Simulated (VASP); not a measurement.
Here is a VASP 6.6.1 calculation.

Contents of INCAR:

```
ALGO = Normal
EDIFF = 1E-6
EDIFFG = -0.02
ENCUT = 600
GGA = PE
IBRION = 2
ISIF = 3
ISMEAR = -1
ISPIN = 2
LASPH = True
LCHARG = False
LMAXMIX = 6
LORBIT = 11
LREAL = False
LWAVE = False
MAGMOM = 7 0 0 0
NELM = 120
NSW = 60
PREC = Accurate
SIGMA = 0.05
```

The input KPOINTS:

```
k-points
0
Monkhorst-Pack
  5 5 5
```

The input POSCAR:

```
GdIn3
1.0
    4.6393402700      0.0000000000      0.0000000000
    0.0000000000      4.6393402700      0.0000000000
    0.0000000000      0.0000000000      4.6393402700
Gd In
1 3
Direct
    0.0000000000      0.0000000000      0.0000000000
    0.5000000000      0.5000000000      0.0000000000
    0.0000000000      0.5000000000      0.5000000000
    0.5000000000      0.0000000000      0.5000000000
```

Potentials or basis: VASP PAW PBE potentials, release 64 (Gd, In_d).

Run with:

```bash
$ cat potpaw_PBE.64/Gd/POTCAR potpaw_PBE.64/In_d/POTCAR > POTCAR
$ mpirun -np 1 vasp_std > vasp.out
```

Problem. Estimate the net moment.

Solution. 6.91 μB per cell.

Problem. What does it give for the relaxed cell?

Solution. a = 4.672 Å, b = 4.672 Å, c = 4.672 Å, α = 90.00°, β = 90.00°, γ = 90.00°.

Final structure:
```
CELL_PARAMETERS angstrom
4.67239 0.00000 0.00000
0.00000 4.67239 0.00000
0.00000 0.00000 4.67239
ATOMIC_POSITIONS crystal
Gd 0.00000 0.00000 0.00000
In 0.50000 0.50000 0.00000
In 0.00000 0.50000 0.50000
In 0.50000 0.00000 0.50000
```

 The state reached can hang on the start; a lower one may exist.

The PBE cell relaxation behind this (4 atoms in its input) took 25 min of wall time on one MPI rank of AMD EPYC 7R13 (Zen 3). The host was shared with other jobs, which can slow a run.
